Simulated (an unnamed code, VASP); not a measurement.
# Er (hcp) in two plane-wave programs, part 2 of 2

Aim: how closely do two programs agree when they are given the same cell, functional and k mesh? The cell is taken from a series of runs on this material, whose earlier steps may have relaxed, scaled, displaced or heated it; both programs get it as it stands.

VASP 6.6.1 and the unnamed code.

So far. Step 2 (unnamed code: single point, B3LYP): The run ends at a pressure of 1.26 GPa.

In doubt: where a d or f shell is part filled, a hybrid can land on a higher state (step 2), so the values of those runs are not to be relied on; a part-filled 4f shell, where there is one, can sit in one of many states (step 2), so energies may not be the lowest and differences between runs may mislead; derivatives with an open 4f shell can jump between states (step 2), which bears on forces and vibrations.

### Step 3. VASP: single point, B3LYP

Level of this step: B3LYP, spin-polarised from a ferromagnetic start; plane waves and PAW (Er) (VASP).

The same cell, functional (in two slightly different forms), mesh and smearing now go to VASP, with its own data sets.

Lines of VASP's logs that name or quote its potential files are left out.

The run reads the wave functions of an earlier VASP run, which isn't shown here.

The input, INCAR:

```
SYSTEM = Er
PREC = Accurate
ENCUT = 460
EDIFF = 1E-06
NELM = 100
ISMEAR = -1
SIGMA = 0.05
LREAL = .FALSE.
ALGO = Normal
LHFCALC = .TRUE.
AEXX = 0.2
GGA = B3
AGGAX = 0.72
AGGAC = 0.81
ALDAC = 0.19
LASPH = .TRUE.
NBANDS = 33
ISPIN = 2
MAGMOM = 3.37 3.37
LMAXMIX = 6
PRECFOCK = Fast
LORBIT = 11
LWAVE = .FALSE.
LCHARG = .FALSE.
KPAR = 16
ISIF = 2
```

The input, POSCAR:

```
Er
1.0
    3.5731367407      0.0000000000      0.0000000000
   -1.7865683704      3.0944271887      0.0000000000
    0.0000000000      0.0000000000      5.6978679567
Er
2
Direct
    0.3333333333      0.6666666667      0.2500000000
    0.6666666667      0.3333333333      0.7500000000
```

The input, KPOINTS:

```
Automatic mesh
0
Gamma
7 7 4
0 0 0
```

Potentials, in the order of the species: Er (PBE family, release 64).

The run is started by

```console
$ mpirun -np 16 vasp_std
```

Numbers of over 12 decimals in the logs are rounded to 6 here.

Log:

```text
[banner, memory and clock lines left out]
running   16 mpi-ranks, on    1 nodes
 distrk:  each k-point on    1 cores,   16 groups
 distr:  one band on    1 cores,    1 groups

 POSCAR found type information on POSCAR Er
 POSCAR found :  1 types and       2 ions
|                                                                             |
|           W    W    AA    RRRRR   N    N  II  N    N   GGGG   !!!           |
|           W    W   A  A   R    R  NN   N  II  NN   N  G    G  !!!           |
|           W    W  A    A  R    R  N N  N  II  N N  N  G       !!!           |
|           W WW W  AAAAAA  RRRRR   N  N N  II  N  N N  G  GGG   !            |
|           WW  WW  A    A  R   R   N   NN  II  N   NN  G    G                |
|           W    W  A    A  R    R  N    N  II  N    N   GGGG   !!!           |
|                                                                             |
|     For optimal performance we recommend to set                             |
|       NCORE = 2 up to number-of-cores-per-socket                            |
|     NCORE specifies how many cores store one orbital (NPAR=cpu/NCORE).      |
|     This setting can greatly improve the performance of VASP for DFT.       |
|     The default, NCORE=1 might be grossly inefficient on modern             |
|     multi-core architectures or massively parallel machines. Do your        |
|     Unfortunately you need to use the default for GW and RPA                |
|     calculations (for HF NCORE is supported but not extensively tested      |
|     yet).                                                                   |
|                                                                             |

|                                                                             |
|               ----> ADVICE to this user running VASP <----                  |
|                                                                             |
|     You enforced a specific xc type in the INCAR file but a different       |
|     [... a line on the potential file left out ...]
|     I HOPE YOU KNOW WHAT YOU ARE DOING!                                     |
|                                                                             |

 LDA part: xc-table for (Slater(with rela. corr.)+VWN3), standard interpolation
 found WAVECAR, reading the header
 POSCAR, INCAR and KPOINTS ok, starting setup
 FFT: planning ... GRIDC
 FFT: planning ... GRID_SOFT
 FFT: planning ... GRID
 reading WAVECAR
 the WAVECAR file was read successfully
 initial charge from wavefunction
 entering main loop
       N       E                     dE             d eps       ncg     rms          rms(c)
DAV:   1    -0.170939636887E+02   -0.17094E+02   -0.35081E+00  4314   0.736E+01    0.103E+01
DAV:   2    -0.197394345093E+02   -0.26455E+01   -0.12648E+01  4478   0.834E+01    0.192E+01
DAV:   3    -0.200443807087E+02   -0.30495E+00   -0.81153E-01  5213   0.349E+01    0.102E+01
DAV:   4    -0.201522626015E+02   -0.10788E+00   -0.20445E-01  6014   0.907E+00    0.605E+00
DAV:   5    -0.201766030962E+02   -0.24340E-01   -0.10794E-01  5765   0.755E+00    0.523E+00
DAV:   6    -0.201850801062E+02   -0.84770E-02   -0.31847E-02  4982   0.564E+00    0.188E+00
DAV:   7    -0.201885675533E+02   -0.34874E-02   -0.11690E-02  6117   0.238E+00    0.176E+00
DAV:   8    -0.201904846571E+02   -0.19171E-02   -0.35797E-03  6274   0.111E+00    0.950E-01
DAV:   9    -0.201922505637E+02   -0.17659E-02   -0.14634E-03  5987   0.925E-01    0.409E-01
DAV:  10    -0.201943304990E+02   -0.20799E-02   -0.11175E-03  6103   0.603E-01    0.221E-01
DAV:  11    -0.201948523722E+02   -0.52187E-03   -0.83908E-04  6210   0.381E-01    0.151E-01
DAV:  12    -0.201949678065E+02   -0.11543E-03   -0.37420E-04  6279   0.193E-01    0.862E-02
DAV:  13    -0.201950114448E+02   -0.43638E-04   -0.15610E-04  6162   0.146E-01    0.598E-02
DAV:  14    -0.201950305517E+02   -0.19107E-04   -0.67193E-05  5805   0.847E-02    0.393E-02
DAV:  15    -0.201950387755E+02   -0.82239E-05   -0.30732E-05  5516   0.587E-02    0.324E-02
DAV:  16    -0.201950424502E+02   -0.36747E-05   -0.11996E-05  4319   0.378E-02    0.213E-02
DAV:  17    -0.201950440306E+02   -0.15804E-05   -0.53118E-06  3372   0.241E-02    0.152E-02
DAV:  18    -0.201950449981E+02   -0.96744E-06   -0.40554E-06  3501   0.171E-02
   1 F= -.20195045E+02 E0= -.20193743E+02  d E =-.260331E-02  mag=     4.3080
```

Hardware: 16 MPI ranks of Intel Xeon 6975P-C (Granite Rapids), shared host.

OUTCAR, selected parts (step 3):

```text
ion  position               nearest neighbor table
   1  0.333  0.667  0.250-   2 3.52   2 3.52   2 3.52   2 3.52   2 3.52   2 3.52
   2  0.667  0.333  0.750-   1 3.52   1 3.52   1 3.52   1 3.52   1 3.52   1 3.52

  LATTYP: Found a hexagonal cell.
 ALAT       =     3.5731367407
 C/A-ratio  =     1.5946403315

 Subroutine GETGRP returns: Found 24 space group operations
 (whereof 12 operations were pure point group operations)

The static configuration has the point symmetry D_3d.
 The point group associated with its full space group is D_6h.

 Found     24 irreducible k-points:

   k-points           NKPTS =     24   k-points in BZ     NKDIM =    196   number of bands    NBANDS=     33

   dimension x,y,z NGX =    28 NGY =   28 NGZ =   40
   dimension x,y,z NGXF=    56 NGYF=   56 NGZF=   80

   ENCUT  =  460.0 eV  33.81 Ry    5.81 a.u.   6.25  6.25  9.96*2*pi/ulx,y,z

   NELECT =      44.0000    total number of electrons

 k-points in reciprocal lattice and weights: Automatic mesh
   0.00000000  0.00000000  0.00000000       0.005
   0.14285714  0.00000000  0.00000000       0.031
   0.28571429  0.00000000  0.00000000       0.031
   0.42857143  0.00000000  0.00000000       0.031
   0.14285714  0.14285714  0.00000000       0.031
   0.28571429  0.14285714  0.00000000       0.061
   0.42857143  0.14285714  0.00000000       0.031
   0.28571429  0.28571429  0.00000000       0.031
   0.00000000  0.00000000  0.25000000       0.010
[...]
0.42857143  0.14285714  0.50000000       0.031
   0.28571429  0.28571429  0.50000000       0.031

  exchange ACFDT corr.  =         0.00000000  see jH, gK, PRB 81, 115126

 average (electrostatic) potential at core
       1 -29.9000       2 -29.9000

 E-fermi :   2.7922

 spin component 1
 k-point     1 :       0.0000    0.0000    0.0000
  band No.  band energies     occupation
    ...
     20       0.0942      1.00000
     21       0.0942      1.00000
     22       0.1769      1.00000
     23       0.1769      1.00000
     24       0.4459      1.00000
     25       4.3346      0.00000
     26       6.0320      0.00000
     27       6.0320      0.00000
     28       6.3187      0.00000
     29       6.8134      0.00000
    ...

 k-point     2 :       0.1429    0.0000    0.0000
  band No.  band energies     occupation
    ...
     20       0.0905      1.00000
     21       0.0931      1.00000
     22       0.1586      1.00000
     23       0.1793      1.00000
     24       1.0453      1.00000
     25       3.9320      0.00000
     26       5.0576      0.00000
     27       6.1853      0.00000
     28       6.5362      0.00000
     29       6.9387      0.00000
    ...

 k-point     3 :       0.2857    0.0000    0.0000
  band No.  band energies     occupation
    ...
     20       0.0933      1.00000
     21       0.1205      1.00000
     22       0.1259      1.00000
     23       0.1854      1.00000
     24       2.1048      1.00000
     25       3.0824      0.00301
     26       3.9718      0.00000
     27       5.4402      0.00000
     28       6.0103      0.00000
     29       6.3612      0.00000
    ...

 k-point     4 :       0.4286    0.0000    0.0000
  band No.  band energies     occupation
    ...
     21       0.1515      1.00000
     22       0.1905      1.00000
     23       0.3860      1.00000
     24       1.7673      1.00000
     25       2.1659      1.00000
     26       3.5218      0.00000
     27       5.4749      0.00000
     28       5.8873      0.00000
     29       6.0057      0.00000
     30       9.7004      0.00000
    ...

 k-point     5 :       0.1429    0.1429    0.0000
  band No.  band energies     occupation
    ...
     20       0.1008      1.00000
     21       0.1032      1.00000
     22       0.1419      1.00000
     23       0.1753      1.00000
     24       2.0059      1.00000
     25       3.3392      0.00002
     26       4.1064      0.00000
     27       5.5206      0.00000
     28       6.0579      0.00000
     29       6.6867      0.00000
    ...

 k-point     6 :       0.2857    0.1429    0.0000
  band No.  band energies     occupation
    ...
     21       0.1375      1.00000
     22       0.1556      1.00000
     23       0.1738      1.00000
     24       2.4001      0.99961
     25       2.4896      0.99765
     26       3.4976      0.00000
     27       5.4157      0.00000
     28       5.5244      0.00000
     29       5.9632      0.00000
     30       8.4293      0.00000
    ...

  Total        2.3144158      2.3144158      2.8063675     -0.0000000      0.0000000      0.0000000
  in kB       58.8585662     58.8585662     71.3695312     -0.0000000      0.0000000      0.0000000
  external PRESSURE =      63.0288878 kB  Pullay stress =       0.0000000 kB

  energy-cutoff  :      460.00
  volume of cell :       63.00
      direct lattice vectors                 reciprocal lattice vectors
     3.573136741  0.000000000  0.000000000     0.279866144  0.161580793  0.000000000
    -1.786568370  3.094427189  0.000000000     0.000000000  0.323161587  0.000000000
     0.000000000  0.000000000  5.697867957     0.000000000  0.000000000  0.175504243

 POSITION                                       TOTAL-FORCE (eV/Angst)
 -----------------------------------------------------------------------------------
     -0.00000      2.06295      1.42447         0.000000      0.000000     -0.000000
      1.78657      1.03148      4.27340        -0.000000     -0.000000      0.000000
 -----------------------------------------------------------------------------------
    total drift:                                0.000007     -0.000003     -0.000001

  FREE ENERGIE OF THE ION-ELECTRON SYSTEM (eV)
  ---------------------------------------------------
  free  energy   TOTEN  =       -20.1950449981 eV

  energy  without entropy=      -20.1924416921  energy(sigma->0) =      -20.19374335

 total charge
# of ion       s       p       d       f       tot
--------------------------------------------------
    1        2.138   5.777   0.296  11.613  19.824
    2        2.138   5.777   0.296  11.613  19.824
--------------------------------------------------
tot          4.275  11.554   0.592  23.226  39.647

 magnetization (x)
# of ion       s       p       d       f       tot
--------------------------------------------------
    1       -0.000  -0.020   0.004   2.160   2.144
    2       -0.000  -0.020   0.004   2.160   2.144
--------------------------------------------------
tot         -0.000  -0.041   0.009   4.319   4.287

[... 6 further parts left out ...]
```

The k-mesh is coarse for a metal.

The run ends at a pressure of 6.30 GPa.

### Step 4. Side by side

Known differences besides the potentials themselves: exact exchange at q = 0 is treated differently, which shows on coarse meshes; VASP keeps PBE cores, the unnamed code makes them for the functional; the cutoff is 420 eV in the unnamed code and 460 eV in VASP; VASP's log shows a relativistic correction to its local exchange, the unnamed code's none; VASP takes a coarser grid for exact exchange (PRECFOCK = Fast); site moments are counted in spheres of each program's own size. Total energies have different zeros and are not compared.

Compared:

```
          quantity  unnamed  VASP  difference
    pressure (GPa)    1.26  6.30       -5.04
 total moment (μB)    7.25  4.31       +2.95
moment on Er1 (μB)    3.37  2.14       +1.23
moment on Er2 (μB)    3.37  2.14       +1.23
```

The two runs ended with unlike total or site moments, perhaps in different magnetic states; the other differences may follow from that, so they don't measure the programs' precision.

### Step 5. Outcome

| Quantity | Value |
| --- | --- |
| difference in total moment (single point, B3LYP) | 2.9 μB |
| difference in pressure (single point, B3LYP) | -5.0 GPa |

The difference in pressure is -5.0 GPa (single point, B3LYP), beyond the 1 GPa picked in this series as the mark of a large difference. The runs of the single point, B3LYP pair ended with unlike moments, so it says little about numerical agreement. By the marks of this series, far apart in the single point, B3LYP pair: the difference in pressure, -5.0 GPa. What causes the difference of the single point, B3LYP pair stays open here. How closely two codes agree says nothing of how well the functional describes the real material.

[Lines on the potential files, build, host, timing and source positions are cut from VASP's logs without a mark.]

[Logs are printed without paths, hosts, clocks, repeated set-up lines and the standing remarks that a program may print on its own settings, such as how far it seeks lower states.]

[Hosts, paths, dates, database ids (printed as entryN), source tags and the programs' standing remarks are cut or masked in the printed files.]

[VASP runs that did not converge can be left out without a line of their own.]
